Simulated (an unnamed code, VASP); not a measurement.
## AlGa8N9 (Al0.1Ga0.9N, wurtzite): VASP beside the unnamed code

Aim: how closely do two programs agree when they are given the same cell, functional and k mesh? The cell is invented: As first built, before any earlier steps moved the atoms or strained the cell (in the runner's words): 3x3x2 conventional cells of the GaN type (72 atoms: 36 N, 4 Al, 32 Ga); Ga/Al share their sites, the best of 600 random draws by like-pair counts in two shells; start lattice by linear mixing of the end members' cells; atoms moved at random by 0.02 A. It may not be a known or stable phase. The structure shown is the end of the unnamed-code relaxation below.

Calculated with the unnamed code; plane waves, with VASP 6.6.1 beside it; PBE.

## (1) The structure

The cell holds 72 atoms: 36 N, 4 Al and 32 Ga. Cell: a = 9.619 Å, b = 9.618 Å, c = 10.436 Å, α = 90.0°, β = 90.0°, γ = 120.0°. It derives from GaN (GaN type, space group 186), repeated 3×3×2. As first built, before any earlier steps moved the atoms or strained the cell (in the runner's words): 3x3x2 conventional cells of the GaN type (72 atoms: 36 N, 4 Al, 32 Ga); Ga/Al share their sites, the best of 600 random draws by like-pair counts in two shells; start lattice by linear mixing of the end members' cells; atoms moved at random by 0.02 A.

Coordinates:

```xyz
72
Lattice="9.6185 0.0004 0.0001 -4.8089 8.3297 0.0001 0.0001 0.0003 10.4357" Properties=species:S:1:pos:R:3 pbc="T T T"
N     0.0008    1.8530    1.9495
N     1.6015    0.9228    4.5701
N     0.0012    1.8981    7.1933
N     1.6056    0.9245    9.7840
N    -1.5990    4.6294    1.9525
N     0.0043    3.7023    4.5635
N    -1.5605    4.6026    7.1898
N     0.0015    3.7018    9.7252
N    -3.2039    7.3993    1.9535
N    -1.5604    6.5020    4.5926
N    -3.2447    7.3792    7.1935
N    -1.5984    6.4799    9.7722
N     3.2103    1.8498    1.9634
N     4.8104    0.8738    4.5867
N     3.2081    1.8517    7.1749
N     4.8108    0.9220    9.7756
N     1.6024    4.6325    1.9430
N     3.2034    3.7064    4.5749
N     1.5623    4.6508    7.2093
N     3.2073    3.7012    9.7830
N     0.0044    7.4006    1.9474
N     1.5663    6.5003    4.5866
N     0.0440    7.3794    7.1335
N     1.6012    6.4806    9.7138
N     6.4117    1.8487    1.9630
N     8.0204    0.9190    4.5729
N     6.4154    1.8513    7.1729
N     8.0163    0.9248    9.7823
N     4.8100    4.6300    1.9505
N     6.4144    3.7044    4.5714
N     4.8111    4.6734    7.1938
N     6.4145    3.7013    9.7841
N     3.2042    7.3984    1.9435
N     4.8081    6.4807    4.5664
N     3.2076    7.3550    7.2110
N     4.8113    6.4790    9.7261
Al    0.0062    3.7082    7.8103
Al    0.0057    7.4011    5.2142
Al    1.6024    6.4752    7.7962
Al    4.8030    6.4790    7.8117
Ga    0.0013    1.8589   10.4135
Ga    1.6019    0.9232    2.5978
Ga    0.0017    1.8541    5.2188
Ga    1.5973    0.9241    7.8161
Ga   -1.5938    4.6260   10.4132
Ga    0.0039    3.7031    2.5967
Ga   -1.5943    4.6316    5.2171
Ga   -3.2086    7.3978   10.4138
Ga   -1.5971    6.4798    2.6085
Ga   -3.2008    7.4007    5.2178
Ga   -1.5904    6.4753    7.8017
Ga    3.2101    1.8493   10.4259
Ga    4.8110    0.9170    2.6094
Ga    3.2117    1.8437    5.2069
Ga    4.8152    0.9102    7.8056
Ga    1.5970    4.6350   10.4012
Ga    3.2050    3.7064    2.5976
Ga    1.5962    4.6364    5.2275
Ga    3.1996    3.7151    7.8148
Ga    0.0091    7.3989   10.4132
Ga    1.6030    6.4786    2.6079
Ga    6.4120    1.8490   10.4256
Ga    8.0192    0.9203    2.5973
Ga    6.4096    1.8433    5.2064
Ga    8.0218    0.9176    7.8143
Ga    4.8108    4.6356   10.4142
Ga    6.4139    3.7046    2.5978
Ga    4.8105    4.6318    5.2201
Ga    6.4183    3.7086    7.8153
Ga    3.2045    7.3940   10.4015
Ga    4.8081    6.4790    2.5978
Ga    3.2003    7.3976    5.2278
```

## (2) the unnamed code: relaxation, PBE

The unnamed code runs on its default PAW (the set named soft_2) files.

This run makes the geometry at which the two programs are then compared.

File input.yaml:

```yaml
crystal:
  lattice:
    - [9.62352, 0.0004, 0.00017]
    - [-4.81142, 8.33403, 0.00011]
    - [0.00019, 0.00024, 10.44022]
  atoms:
    - { symbol: "N", position: [0.1113, 0.22245, 0.18682] }
    - { symbol: "N", position: [0.22187, 0.11076, 0.43794] }
    - { symbol: "N", position: [0.11403, 0.22783, 0.6893] }
    - { symbol: "N", position: [0.22239, 0.11095, 0.93755] }
    - { symbol: "N", position: [0.11161, 0.55576, 0.1871] }
    - { symbol: "N", position: [0.22265, 0.44444, 0.4373] }
    - { symbol: "N", position: [0.114, 0.5525, 0.68897] }
    - { symbol: "N", position: [0.22231, 0.44437, 0.93193] }
    - { symbol: "N", position: [0.11102, 0.88829, 0.18718] }
    - { symbol: "N", position: [0.22801, 0.78056, 0.44008] }
    - { symbol: "N", position: [0.10555, 0.88585, 0.68931] }
    - { symbol: "N", position: [0.22272, 0.77789, 0.9364] }
    - { symbol: "N", position: [0.44477, 0.22205, 0.18814] }
    - { symbol: "N", position: [0.55254, 0.10486, 0.43952] }
    - { symbol: "N", position: [0.44464, 0.22226, 0.68753] }
    - { symbol: "N", position: [0.55546, 0.11064, 0.93675] }
    - { symbol: "N", position: [0.44463, 0.55613, 0.18618] }
    - { symbol: "N", position: [0.55548, 0.44492, 0.4384] }
    - { symbol: "N", position: [0.44153, 0.55831, 0.69085] }
    - { symbol: "N", position: [0.55557, 0.44428, 0.93745] }
    - { symbol: "N", position: [0.44464, 0.88843, 0.18659] }
    - { symbol: "N", position: [0.55297, 0.78035, 0.43951] }
    - { symbol: "N", position: [0.44747, 0.88586, 0.68356] }
    - { symbol: "N", position: [0.55542, 0.77795, 0.93083] }
    - { symbol: "N", position: [0.77754, 0.2219, 0.1881] }
    - { symbol: "N", position: [0.88898, 0.11028, 0.4382] }
    - { symbol: "N", position: [0.77806, 0.22219, 0.68734] }
    - { symbol: "N", position: [0.88889, 0.11096, 0.93738] }
    - { symbol: "N", position: [0.77796, 0.5558, 0.1869] }
    - { symbol: "N", position: [0.88919, 0.44467, 0.43806] }
    - { symbol: "N", position: [0.78067, 0.56101, 0.68934] }
    - { symbol: "N", position: [0.889, 0.44428, 0.93754] }
    - { symbol: "N", position: [0.77717, 0.88815, 0.18622] }
    - { symbol: "N", position: [0.88883, 0.77798, 0.43756] }
    - { symbol: "N", position: [0.77491, 0.88292, 0.691] }
    - { symbol: "N", position: [0.88906, 0.77775, 0.93199] }
    - { symbol: Al, position: [0.22318, 0.44512, 0.74843] }
    - { symbol: Al, position: [0.44479, 0.88848, 0.49964] }
    - { symbol: Al, position: [0.55522, 0.77732, 0.74708] }
    - { symbol: Al, position: [0.88821, 0.77776, 0.74855] }
    - { symbol: Ga, position: [0.11168, 0.22312, 0.99785] }
    - { symbol: Ga, position: [0.22195, 0.11082, 0.24891] }
    - { symbol: Ga, position: [0.11145, 0.22257, 0.50008] }
    - { symbol: Ga, position: [0.2215, 0.1109, 0.74895] }
    - { symbol: Ga, position: [0.11193, 0.55532, 0.99781] }
    - { symbol: Ga, position: [0.22266, 0.44455, 0.2488] }
    - { symbol: Ga, position: [0.11224, 0.55601, 0.49991] }
    - { symbol: Ga, position: [0.11041, 0.88808, 0.99786] }
    - { symbol: Ga, position: [0.22288, 0.77789, 0.24993] }
    - { symbol: Ga, position: [0.1114, 0.88844, 0.49997] }
    - { symbol: Ga, position: [0.22328, 0.77733, 0.74756] }
    - { symbol: Ga, position: [0.4447, 0.22196, 0.99903] }
    - { symbol: Ga, position: [0.5552, 0.11006, 0.25002] }
    - { symbol: Ga, position: [0.44455, 0.22131, 0.49892] }
    - { symbol: Ga, position: [0.5552, 0.10922, 0.74794] }
    - { symbol: Ga, position: [0.4442, 0.55639, 0.99666] }
    - { symbol: Ga, position: [0.55566, 0.44493, 0.24889] }
    - { symbol: Ga, position: [0.44421, 0.55658, 0.50091] }
    - { symbol: Ga, position: [0.5556, 0.44597, 0.74882] }
    - { symbol: Ga, position: [0.445, 0.8882, 0.9978] }
    - { symbol: Ga, position: [0.55549, 0.77774, 0.24987] }
    - { symbol: Ga, position: [0.77756, 0.22191, 0.999] }
    - { symbol: Ga, position: [0.88894, 0.11044, 0.24885] }
    - { symbol: Ga, position: [0.77698, 0.22124, 0.49888] }
    - { symbol: Ga, position: [0.88903, 0.1101, 0.74877] }
    - { symbol: Ga, position: [0.77835, 0.55644, 0.9979] }
    - { symbol: Ga, position: [0.88916, 0.44471, 0.2489] }
    - { symbol: Ga, position: [0.7781, 0.55601, 0.50019] }
    - { symbol: Ga, position: [0.88983, 0.44516, 0.74886] }
    - { symbol: Ga, position: [0.77692, 0.88761, 0.99668] }
    - { symbol: Ga, position: [0.88874, 0.77777, 0.24889] }
    - { symbol: Ga, position: [0.77671, 0.88805, 0.50093] }
kpoints:
  mp_grid: { grid: [2, 2, 2] }
hamiltonian:
  xc: pbe
scf:
  occupations: { method: fixed }
output:
  forces: true
  stress: true
relax:
  f_tol: 0.02
  max_steps: 25
  cell: { stress_tol: 0.1 }
basis:
  ecutwfc: "350 eV"
```

On the command line:

```console
$ dft run input.yaml --threads 4 --pin off --max-ram 15360MiB --backend cpu --events-out ev --progress --plain --runs-dir out
```

Numbers of over 12 decimals in the logs are rounded to 6 here.

The program printed:

```text
Warning: basis.ecutwfc = 350 eV is below the records' recommended 420 eV, and the density's cutoff is lower with it unless basis.ecutrho_ratio is high enough to keep the records' density cutoff: compare with a run at a higher cutoff
The last accepted step is kept in <dir> (removed where the run ends without a failure and the disk answers)
Engine: dft, aarch64-unknown-linux-gnu
Pseudopotentials: kind: paw
Pseudopotential: N, paw, valence charge 5, recommended cutoff 420 eV (normal), N.paw
Pseudopotential: Al, paw, valence charge 3, recommended cutoff 420 eV (normal), Al.paw
Pseudopotential: Ga, paw, valence charge 13, recommended cutoff 420 eV (normal), Ga.paw
Functional definition: PBE
  parameter kappa = 0.804
  parameter beta = 0.066725
  exchange = pbe_x(kappa = kappa, mu = beta*pi^2/3)
  correlation = pbe_c(beta = beta)
Crystal: 72 atoms, lattice volume = 837.354 Å³
Basis set: ecut = 350 eV, 12421 PW (Γ), exchange–correlation on 120×120×128 points (8 copies of the dense FFT grid, shifted against one another)
Bands: 376, of which v1, the nominal top of the filled ones, is band 304 counted from 1 (303 counted from 0)
Symmetry: 1 space group operations
Space group: P1 (ITA 1), of the structure as read, at distance tolerance 9.4e-5 Å
k-points: 8
Non-local potential: N, projectors of the file, l = 0: 2, l = 1: 2, l = 2: 1
Non-local potential: Al, projectors of the file, l = 0: 2, l = 1: 2, l = 2: 1
Non-local potential: Ga, projectors of the file, l = 0: 2, l = 1: 2, l = 2: 3, l = 3: 1
PAW form: soft (Blöchl's): semilocal exchange-correlation on the pseudo side does not see the compensation charge
PAW one-centre angular grid: N, 110 points (default); XC on 64 Gauss nodes
PAW one-centre angular grid: Al, 110 points (default); XC on 64 Gauss nodes
PAW one-centre angular grid: Ga, 590 points (default); XC on 64 Gauss nodes
Initial density: superposition of atomic densities (neutral atoms: chi_scale 0, normalization atom), corrected by the library's trained network
Initial wavefunctions: pseudopotential atomic-orbital guess
Functional: x = pbe(κ = 0.804, μ = 0.219515), c = pbe(β = 0.066725)
SCF iter   1: F=—  HF=-137067.755550 eV  |F-HF|=—  |Δ(HF+E_count)|=         —  Δρ=3.40e-3  dr2=3.22e-2  ethr=1.77e-3  ⟨swp⟩=4.1  Hψ=8606  notcnv=0  defer=557
preconditioner: auto → Resta (q_TF=auto, 2.587 Å⁻¹)  ε∞=4.8  [insulator: Δε(μ)=1.919 eV  Ē_g=16.255 eV  n_scr=236 (ndim 8)  ℏωp=31.6 eV  f_vac=0.005  ε∞_Penn≈4.8]
SCF iter   2: F=—  HF=-137067.776126 eV  |F-HF|=—  |Δ(HF+E_count)|=   2.06e-2  Δρ=1.56e-3  dr2=4.22e-3  ethr=5.29e-6  ⟨swp⟩=2.0  Hψ=5696  notcnv=0  defer=560
SCF iter   3: F=—  HF=-137067.785512 eV  |F-HF|=—  |Δ(HF+E_count)|=   9.39e-3  Δρ=5.84e-4  dr2=8.70e-4  ethr=6.95e-7  ⟨swp⟩=2.0  Hψ=3743  notcnv=0  defer=560
SCF iter   4: F=—  HF=-137067.787079 eV  |F-HF|=—  |Δ(HF+E_count)|=   1.57e-3  Δρ=1.11e-4  dr2=8.33e-5  ethr=1.43e-7  ⟨swp⟩=2.0  Hψ=4904  notcnv=0  defer=554
SCF iter   5: F=—  HF=-137067.787425 eV  |F-HF|=—  |Δ(HF+E_count)|=   3.46e-4  Δρ=4.30e-5  dr2=1.62e-5  ethr=1.37e-8  ⟨swp⟩=2.0  Hψ=4903  notcnv=0  defer=538
SCF iter   6: F=—  HF=-137067.787437 eV  |F-HF|=—  |Δ(HF+E_count)|=   1.19e-5  Δρ=1.59e-5  dr2=2.37e-6  ethr=2.66e-9  ⟨swp⟩=2.0  Hψ=4904  notcnv=0  defer=538
SCF iter   7: F=—  HF=-137067.787437 eV  |F-HF|=—  |Δ(HF+E_count)|=   1.34e-7  Δρ=4.26e-6  dr2=1.35e-7  ethr=3.90e-10  ⟨swp⟩=2.0  Hψ=4883  notcnv=0  defer=539
SCF iter   8: F=-137067.787437 eV  HF=-137067.787437 eV  |F-HF|=5.44e-9  |Δ(HF+E_count)|=   8.06e-8  Δρ=1.49e-6  dr2=1.96e-8  ethr=1.64e-11  ⟨swp⟩=3.0  Hψ=7904  notcnv=0
SCF 1 converged in 8 iterations: F = -137067.787437 eV  dr2 = 1.96e-8
  greatest PAW one-centre occupation: 0.995 electrons in one spin orbital (limit 2), on the Ga atom at site 50 (counted from 0), in its partial waves of l = 2
relax step   1: F+E_penalty+E_count = -137067.78743718 eV  Δ(F+E_penalty+E_count) = +0.000e0 eV  max|allowed force component| = 4.842e-3 eV/Å  Δτ_max = 0.0000 Å  P = -0.295 GPa  Ω = 837.354 Å³  (8 SCF iters, dr2 threshold 1.00e-7 eV, accepted)
Crystal: 72 atoms, lattice volume = 836.501 Å³
Initial density: handed on by an earlier stage of this run
Initial wavefunctions: those handed on with the density
iter 1 solved again at ethr=6.20e-8 eV; its pass at ethr=3.10e-3 eV (dr2=3.77e-4 eV) is discarded
SCF iter   1: F=—  HF=-137067.807413 eV  |F-HF|=—  |Δ(HF+E_count)|=         —  Δρ=2.03e-4  dr2=3.76e-4  ethr=6.20e-8  ⟨swp⟩=2.1  Hψ=8597  notcnv=0  defer=538
preconditioner: auto → Resta (q_TF=auto, 2.587 Å⁻¹)  ε∞=4.8  [insulator: Δε(μ)=1.933 eV  Ē_g=16.263 eV  n_scr=236 (ndim 8)  ℏωp=31.7 eV  f_vac=0.006  ε∞_Penn≈4.8]
SCF iter   2: F=—  HF=-137067.807329 eV  |F-HF|=—  |Δ(HF+E_count)|=   8.42e-5  Δρ=4.76e-5  dr2=1.67e-5  ethr=6.19e-8  ⟨swp⟩=2.0  Hψ=4881  notcnv=0  defer=536
[...]
atom  31  N     -0.00012530     0.00075639    -0.00079698
  atom  32  N      0.00009004    -0.00014111    -0.00106709
  atom  33  N     -0.00009472    -0.00002481    -0.00085259
  atom  34  N     -0.00008027    -0.00007330    -0.00098475
  atom  35  N      0.00020841    -0.00085371    -0.00058807
  atom  36  N     -0.00004877    -0.00004270    -0.00063836
  atom  37  Al     0.00010438     0.00006441     0.00068239
  atom  38  Al     0.00002918     0.00022145     0.00019858
  atom  39  Al    -0.00020406     0.00014011     0.00044323
  atom  40  Al    -0.00021156    -0.00013374     0.00014208
  atom  41  Ga    -0.00022004     0.00009571     0.00101015
  atom  42  Ga    -0.00004537     0.00008452     0.00113446
  atom  43  Ga    -0.00005081     0.00005212     0.00079845
  atom  44  Ga     0.00015978     0.00010921     0.00140008
  atom  45  Ga     0.00004491     0.00004195     0.00087337
  atom  46  Ga    -0.00012878     0.00016615     0.00086877
  atom  47  Ga    -0.00013383     0.00003331     0.00098121
  atom  48  Ga    -0.00006038    -0.00009383     0.00089949
  atom  49  Ga    -0.00003117     0.00003483     0.00065552
  atom  50  Ga    -0.00014832     0.00018961     0.00099842
  atom  51  Ga    -0.00006041     0.00004838     0.00126236
  atom  52  Ga    -0.00010514    -0.00003063     0.00102789
  atom  53  Ga    -0.00020015    -0.00000285     0.00076948
  atom  54  Ga    -0.00011254     0.00000012     0.00128410
[...]
atom  65  Ga    -0.00017502     0.00034733     0.00138983
  atom  66  Ga    -0.00001303     0.00035329     0.00102753
  atom  67  Ga    -0.00013442    -0.00001536     0.00102298
  atom  68  Ga    -0.00003414    -0.00002997     0.00076873
  atom  69  Ga     0.00008940    -0.00022197     0.00118719
  atom  70  Ga     0.00000003    -0.00030649     0.00093108
  atom  71  Ga    -0.00000116     0.00011926     0.00093206
  atom  72  Ga     0.00005827     0.00001830     0.00059983
  max |Σ_I F_I| component: 2.15e-4 eV/Å
--- Stress (GPa, compression-positive) ---
       -0.046175      -0.000233      -0.000383
       -0.000234      -0.045233       0.000322
       -0.000384       0.000328      -0.039652
  P = ⅓ Tr σ = -0.0437 GPa (-0.437 kbar)
--- Relaxed structure (3 steps of the walk, 3 accepted, 1 SCFs on fresh bases) ---
  F+E_penalty+E_count = -137067.80696625 eV   max|allowed force component| = 1.462e-3 eV/Å   (the final SCF, on the basis selected at the relaxed cell)
  cell:  # Å, volume = 836.1259 Å³
    - [9.618509, 0.000377354, 0.00013016]
    - [-4.808934, 8.329740, 0.000139536]
    - [0.000146758, 0.000252028, 10.435725]
  atoms:
    - { symbol: N, position: [0.111302, 0.222450, 0.186806] }
    - { symbol: N, position: [0.221870, 0.110761, 0.437920] }
    - { symbol: N, position: [0.114032, 0.227836, 0.689287] }
    - { symbol: N, position: [0.222388, 0.110950, 0.937542] }
    - { symbol: N, position: [0.111616, 0.555763, 0.187091] }
    - { symbol: N, position: [0.222649, 0.444441, 0.437287] }
    - { symbol: N, position: [0.113994, 0.552515, 0.688953] }
    - { symbol: N, position: [0.222310, 0.444372, 0.931906] }
    - { symbol: N, position: [0.111022, 0.888293, 0.187176] }
    - { symbol: N, position: [0.228005, 0.780554, 0.440069] }
    - { symbol: N, position: [0.105549, 0.885856, 0.689298] }
    - { symbol: N, position: [0.222716, 0.777892, 0.936398] }
    - { symbol: N, position: [0.444766, 0.222042, 0.188133] }
    - { symbol: N, position: [0.552545, 0.104864, 0.439508] }
    - { symbol: N, position: [0.444646, 0.222259, 0.687523] }
    - { symbol: N, position: [0.555463, 0.110642, 0.936742] }
    - { symbol: N, position: [0.444628, 0.556123, 0.186168] }
    - { symbol: N, position: [0.555483, 0.444915, 0.438380] }
    - { symbol: N, position: [0.441536, 0.558293, 0.690822] }
    - { symbol: N, position: [0.555564, 0.444283, 0.937439] }
    - { symbol: N, position: [0.444637, 0.888426, 0.186587] }
    - { symbol: N, position: [0.552975, 0.780339, 0.439494] }
    - { symbol: N, position: [0.447467, 0.885870, 0.683545] }
    - { symbol: N, position: [0.555414, 0.777951, 0.930799] }
[...]
- { symbol: N, position: [0.777965, 0.555798, 0.186892] }
    - { symbol: N, position: [0.889192, 0.444669, 0.438041] }
    - { symbol: N, position: [0.780662, 0.560990, 0.689328] }
    - { symbol: N, position: [0.888998, 0.444278, 0.937537] }
    - { symbol: N, position: [0.777170, 0.888152, 0.186210] }
    - { symbol: N, position: [0.888830, 0.777975, 0.437551] }
    - { symbol: N, position: [0.774908, 0.882930, 0.690972] }
    - { symbol: N, position: [0.889052, 0.777753, 0.931975] }
    - { symbol: Al, position: [0.223186, 0.445135, 0.748414] }
    - { symbol: Al, position: [0.444797, 0.888481, 0.499630] }
    - { symbol: Al, position: [0.555214, 0.777314, 0.747051] }
    - { symbol: Al, position: [0.888190, 0.777754, 0.748529] }
    - { symbol: Ga, position: [0.111681, 0.223128, 0.997869] }
    - { symbol: Ga, position: [0.221951, 0.110822, 0.248928] }
    - { symbol: Ga, position: [0.111450, 0.222569, 0.500088] }
    - { symbol: Ga, position: [0.221506, 0.110906, 0.748969] }
    - { symbol: Ga, position: [0.111932, 0.555321, 0.997830] }
    - { symbol: Ga, position: [0.222658, 0.444551, 0.248815] }
    - { symbol: Ga, position: [0.112231, 0.556012, 0.499920] }
    - { symbol: Ga, position: [0.110405, 0.888079, 0.997888] }
    - { symbol: Ga, position: [0.222874, 0.777886, 0.249950] }
    - { symbol: Ga, position: [0.111406, 0.888446, 0.499984] }
    - { symbol: Ga, position: [0.223278, 0.777342, 0.747583] }
    - { symbol: Ga, position: [0.444697, 0.221961, 0.999055] }
    - { symbol: Ga, position: [0.555200, 0.110061, 0.250040] }
    - { symbol: Ga, position: [0.444549, 0.221306, 0.498939] }
    - { symbol: Ga, position: [0.555205, 0.109223, 0.747961] }
    - { symbol: Ga, position: [0.444199, 0.556394, 0.996677] }
    - { symbol: Ga, position: [0.555656, 0.444930, 0.248905] }
    - { symbol: Ga, position: [0.444212, 0.556566, 0.500910] }
    - { symbol: Ga, position: [0.555601, 0.445957, 0.748842] }
    - { symbol: Ga, position: [0.445001, 0.888199, 0.997818] }
    - { symbol: Ga, position: [0.555489, 0.777734, 0.249885] }
    - { symbol: Ga, position: [0.777562, 0.221912, 0.999023] }
    - { symbol: Ga, position: [0.888941, 0.110442, 0.248867] }
    - { symbol: Ga, position: [0.776988, 0.221245, 0.498895] }
    - { symbol: Ga, position: [0.889033, 0.110101, 0.748785] }
    - { symbol: Ga, position: [0.778350, 0.556445, 0.997923] }
    - { symbol: Ga, position: [0.889164, 0.444704, 0.248916] }
    - { symbol: Ga, position: [0.778099, 0.555999, 0.500199] }
    - { symbol: Ga, position: [0.889836, 0.445157, 0.748884] }
    - { symbol: Ga, position: [0.776907, 0.887605, 0.996701] }
    - { symbol: Ga, position: [0.888743, 0.777772, 0.248910] }
    - { symbol: Ga, position: [0.776715, 0.888055, 0.500932] }
```

Run time: 2.1 min. Hardware: 4 threads of Arm Neoverse V2, shared host; peak memory 5.2 GiB.

[end of part 1 of 2]

[Lines on the potential files, build, host, timing and source positions are cut from VASP's logs without a mark.]

[Logs are printed without paths, hosts, clocks, repeated set-up lines and the standing remarks that a program may print on its own settings, such as how far it seeks lower states.]

[Hosts, paths, dates, database ids (printed as entryN), source tags and the programs' standing remarks are cut or masked in the printed files.]

[VASP runs that did not converge can be left out without a line of their own.]
